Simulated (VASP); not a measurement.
ZrSeS, 3 atoms in the cell. It takes space group P3m1 (No. 156, trigonal). Conventional cell: a = 3.750 Å, b = 3.750 Å, c = 6.235 Å, α = 90.00°, β = 90.00°, γ = 120.00°. Around Zr (site symmetry 3m) lie 3 S at 2.57 Å and 3 Se at 2.70 Å. Se (site symmetry 3m) has 3 Zr at 2.70 Å as nearest neighbours. S (site symmetry 3m) has 3 Zr at 2.57 Å as nearest neighbours. The cell comes from a database or a generator and needn't be the stable form of this composition.

| Item | Value |
| --- | --- |
| Program | VASP 6.6.1 |
| Task | single point |
| Functional | r2SCAN |
| Potentials or basis | VASP PAW PBE potentials, release 64 (Zr_sv, Se, S) |
| Cutoff | 900 eV |
| k mesh | 9 × 9 × 5 |
| Occupations | gaussian, width 0.02 eV |
| Spin | no spin polarisation |
| Further INCAR settings | ADDGRID = False; ALGO = Normal; EDIFF = 1e-08 |

Potentials or basis: VASP PAW PBE potentials, release 64 (Zr_sv, Se, S).

Command:

```sh
$ cat potpaw_PBE.64/Zr_sv/POTCAR potpaw_PBE.64/Se/POTCAR potpaw_PBE.64/S/POTCAR > POTCAR
$ mpirun -np 1 vasp_std > vasp.out
```

Hardware: 1 thread of Intel(R) Xeon(R) Platinum 8559C (Emerald Rapids), on a shared host.

Question: Estimate the wall time of this run.

Answer: It took 8.3 min on 1 thread of Intel(R) Xeon(R) Platinum 8559C (Emerald Rapids), on a shared host, peak memory 0.46 GiB. Counts: scf iterations 25, k points 50.
